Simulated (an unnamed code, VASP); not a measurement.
## SnSe2: VASP beside the unnamed code

Wanted: the spread between two codes on one cell, functional and k mesh. The cell is taken from a series of runs on this material, whose earlier steps may have relaxed, scaled, displaced or heated it; both programs get it as it stands.

Program: the unnamed code. Level of theory: plane waves, with VASP 6.6.1 beside it; HSE06. Results are calculated unless marked as measured.

### 1. Set-up

Symmetry: P-3m1, No. 164, trigonal system. The conventional cell has a = 3.811 Å, b = 3.811 Å, c = 6.136 Å, α = 90.00°, β = 90.00°, γ = 120.00°. Sn has 6 Se at 2.68 Å nearest. Nearest to Se lie 3 Sn at 2.68 Å. Farther neighbours and most contacts between anions are not listed.

### 2. VASP: single point, HSE06

A single point takes one fixed geometry, so differences don't come from the geometry; what else differs is listed under the comparison.

Lines of VASP's logs that name or quote its potential files are left out.

The run reads the wave functions of an earlier VASP run, which isn't shown here.

INCAR reads:

```
SYSTEM = SnSe2
PREC = Accurate
ENCUT = 400
EDIFF = 1E-06
NELM = 100
ISMEAR = -1
SIGMA = 0.02
LREAL = .FALSE.
ALGO = Normal
LHFCALC = .TRUE.
AEXX = 0.25
GGA = PE
HFSCREEN = 0.208
LASPH = .TRUE.
NBANDS = 19
PRECFOCK = Fast
LORBIT = 11
LWAVE = .FALSE.
LCHARG = .FALSE.
KPAR = 16
ISIF = 2
```

POSCAR reads:

```
SnSe2
1.0
    3.8110000000      0.0000000000      0.0000000000
   -1.9055000000      3.3004228138      0.0000000000
    0.0000000000      0.0000000000      6.1360000000
Sn Se
1 2
Direct
    0.0000000000      0.0000000000      0.0000000000
    0.3333333333      0.6666666667      0.2490000000
    0.6666666667      0.3333333333      0.7510000000
```

KPOINTS reads:

```
Automatic mesh
0
Gamma
6 6 4
0 0 0
```

Potentials, in the order of the species: Sn_d and Se (PBE family, release 64).

Run with:

```sh
> mpirun -np 16 vasp_std
```

Numbers of over 12 decimals in the logs are rounded to 6 here.

What it wrote:

```text
[banner, memory and clock lines left out]
running   16 mpi-ranks, on    1 nodes
 distrk:  each k-point on    1 cores,   16 groups
 distr:  one band on    1 cores,    1 groups

 POSCAR found type information on POSCAR SnSe
 POSCAR found :  2 types and       3 ions
|                                                                             |
|           W    W    AA    RRRRR   N    N  II  N    N   GGGG   !!!           |
|           W    W   A  A   R    R  NN   N  II  NN   N  G    G  !!!           |
|           W    W  A    A  R    R  N N  N  II  N N  N  G       !!!           |
|           W WW W  AAAAAA  RRRRR   N  N N  II  N  N N  G  GGG   !            |
|           WW  WW  A    A  R   R   N   NN  II  N   NN  G    G                |
|           W    W  A    A  R    R  N    N  II  N    N   GGGG   !!!           |
|                                                                             |
|     For optimal performance we recommend to set                             |
|       NCORE = 2 up to number-of-cores-per-socket                            |
|     NCORE specifies how many cores store one orbital (NPAR=cpu/NCORE).      |
|     This setting can greatly improve the performance of VASP for DFT.       |
|     The default, NCORE=1 might be grossly inefficient on modern             |
|     multi-core architectures or massively parallel machines. Do your        |
|     Unfortunately you need to use the default for GW and RPA                |
|     calculations (for HF NCORE is supported but not extensively tested      |
|     yet).                                                                   |
|                                                                             |

 LDA part: xc-table for (Slater+PW92), standard interpolation
 found WAVECAR, reading the header
 POSCAR, INCAR and KPOINTS ok, starting setup
 FFT: planning ... GRIDC
 FFT: planning ... GRID_SOFT
 FFT: planning ... GRID
 reading WAVECAR
 the WAVECAR file was read successfully
 initial charge from wavefunction
 entering main loop
       N       E                     dE             d eps       ncg     rms          rms(c)
DAV:   1    -0.145137706995E+02   -0.14514E+02   -0.71315E-01   940   0.717E+00    0.213E+00
DAV:   2    -0.145229463819E+02   -0.91757E-02   -0.43331E-02   977   0.123E+00    0.140E+00
DAV:   3    -0.145213223669E+02    0.16240E-02   -0.35326E-03  1315   0.407E-01    0.833E-01
DAV:   4    -0.145208942284E+02    0.42814E-03   -0.61280E-04  1057   0.176E-01    0.472E-01
DAV:   5    -0.145207492632E+02    0.14497E-03   -0.10265E-04  1043   0.899E-02    0.265E-01
DAV:   6    -0.145206981418E+02    0.51121E-04   -0.35788E-05   989   0.519E-02    0.145E-01
DAV:   7    -0.145206835505E+02    0.14591E-04   -0.12474E-05  1025   0.262E-02    0.801E-02
DAV:   8    -0.145206797467E+02    0.38038E-05   -0.28247E-06   942   0.127E-02    0.451E-02
DAV:   9    -0.145206789540E+02    0.79265E-06   -0.71482E-07   495   0.711E-03
   1 F= -.14520679E+02 E0= -.14520679E+02  d E =-.239699E-12
```

From OUTCAR (step 2):

```text
ion  position               nearest neighbor table
   1  0.000  0.000  0.000-   2 2.68   3 2.68   2 2.68   3 2.68   3 2.68   2 2.68
   2  0.333  0.667  0.249-   1 2.68   1 2.68   1 2.68
   3  0.667  0.333  0.751-   1 2.68   1 2.68   1 2.68

  LATTYP: Found a hexagonal cell.
 ALAT       =     3.8110000000
 C/A-ratio  =     1.6100760955

 Subroutine GETGRP returns: Found 12 space group operations
 (whereof 12 operations were pure point group operations)

The static configuration has the point symmetry D_3d.

 Found     24 irreducible k-points:

   k-points           NKPTS =     24   k-points in BZ     NKDIM =    144   number of bands    NBANDS=     19

   dimension x,y,z NGX =    28 NGY =   28 NGZ =   40
   dimension x,y,z NGXF=    56 NGYF=   56 NGZF=   80

   ENCUT  =  400.0 eV  29.40 Ry    5.42 a.u.   6.21  6.21 10.01*2*pi/ulx,y,z

   NELECT =      26.0000    total number of electrons

 k-points in reciprocal lattice and weights: Automatic mesh
   0.00000000  0.00000000  0.00000000       0.007
   0.16666667 -0.00000000  0.00000000       0.042
   0.33333333  0.00000000  0.00000000       0.042
   0.50000000  0.00000000  0.00000000       0.021
   0.16666667  0.16666667  0.00000000       0.042
   0.33333333  0.16666667  0.00000000       0.083
   0.33333333  0.33333333  0.00000000       0.014
   0.00000000  0.00000000  0.25000000       0.014
   0.16666667 -0.00000000  0.25000000       0.042
[...]
0.33333333  0.16666667  0.50000000       0.083
   0.33333333  0.33333333  0.50000000       0.014

  exchange ACFDT corr.  =         0.00000000  see jH, gK, PRB 81, 115126

 average (electrostatic) potential at core
       1 -96.7996       2 -49.7094       3 -49.7094

 E-fermi :   4.0891

 k-point     1 :       0.0000    0.0000    0.0000
  band No.  band energies     occupation
    ...
      9       2.8674      2.00000
     10       2.8674      2.00000
     11       3.2274      2.00000
     12       3.2274      2.00000
     13       3.5841      2.00000
     14       5.4949      0.00000
     15       7.3962      0.00000
     16       9.2144      0.00000
     17       9.2144      0.00000
     18      12.7451      0.00000
    ...

 k-point     2 :       0.1667   -0.0000    0.0000
  band No.  band energies     occupation
    ...
      9       0.7232      2.00000
     10       1.9796      2.00000
     11       2.0009      2.00000
     12       3.5255      2.00000
     13       3.5524      2.00000
     14       6.7477      0.00000
     15       8.1964      0.00000
     16       9.4119      0.00000
     17       9.7450      0.00000
     18      11.8186      0.00000
    ...

 k-point     3 :       0.3333    0.0000    0.0000
  band No.  band energies     occupation
    ...
      9      -0.8301      2.00000
     10       0.5154      2.00000
     11       1.0591      2.00000
     12       3.0249      2.00000
     13       3.4159      2.00000
     14       5.8658      0.00000
     15       8.5122      0.00000
     16      10.1569      0.00000
     17      10.3084      0.00000
     18      11.4519      0.00000
    ...

  Total        1.0195354      1.0195354      1.7287325     -0.0000000      0.0000000     -0.0000000
  in kB       21.1650360     21.1650360     35.8876066     -0.0000000      0.0000000     -0.0000000
  external PRESSURE =      26.0725596 kB  Pullay stress =       0.0000000 kB

  energy-cutoff  :      400.00
  volume of cell :       77.18
      direct lattice vectors                 reciprocal lattice vectors
     3.811000000  0.000000000  0.000000000     0.262398321  0.151495741  0.000000000
    -1.905500000  3.300422814  0.000000000     0.000000000  0.302991482  0.000000000
     0.000000000  0.000000000  6.136000000     0.000000000  0.000000000  0.162972621

 POSITION                                       TOTAL-FORCE (eV/Angst)
 -----------------------------------------------------------------------------------
      0.00000      0.00000      0.00000         0.000000     -0.000000      0.000000
     -0.00000      2.20028      1.52786         0.000000      0.000000      0.315209
      1.90550      1.10014      4.60814        -0.000000     -0.000000     -0.315209
 -----------------------------------------------------------------------------------
    total drift:                               -0.000000     -0.000000     -0.000004

  FREE ENERGIE OF THE ION-ELECTRON SYSTEM (eV)
  ---------------------------------------------------
  free  energy   TOTEN  =       -14.5206789540 eV

  energy  without entropy=      -14.5206789540  energy(sigma->0) =      -14.52067895

 total charge
# of ion       s       p       d       tot
------------------------------------------
    1        1.034   1.068  10.129  12.231
    2        1.494   2.380   0.030   3.904
    3        1.494   2.380   0.030   3.904
--------------------------------------------------
tot          4.022   5.828  10.188  20.038

[... 3 further parts left out ...]
```

The run ends at a pressure of 2.61 GPa, with forces up to 0.32 eV/Å.

(Part 1 of 2 ends here.)

[Lines on the potential files, build, host, timing and source positions are cut from VASP's logs without a mark.]

[Logs are printed without paths, hosts, clocks, repeated set-up lines and the standing remarks that a program may print on its own settings, such as how far it seeks lower states.]

[Hosts, paths, dates, database ids (printed as entryN), source tags and the programs' standing remarks are cut or masked in the printed files.]

[VASP runs that did not converge can be left out without a line of their own.]
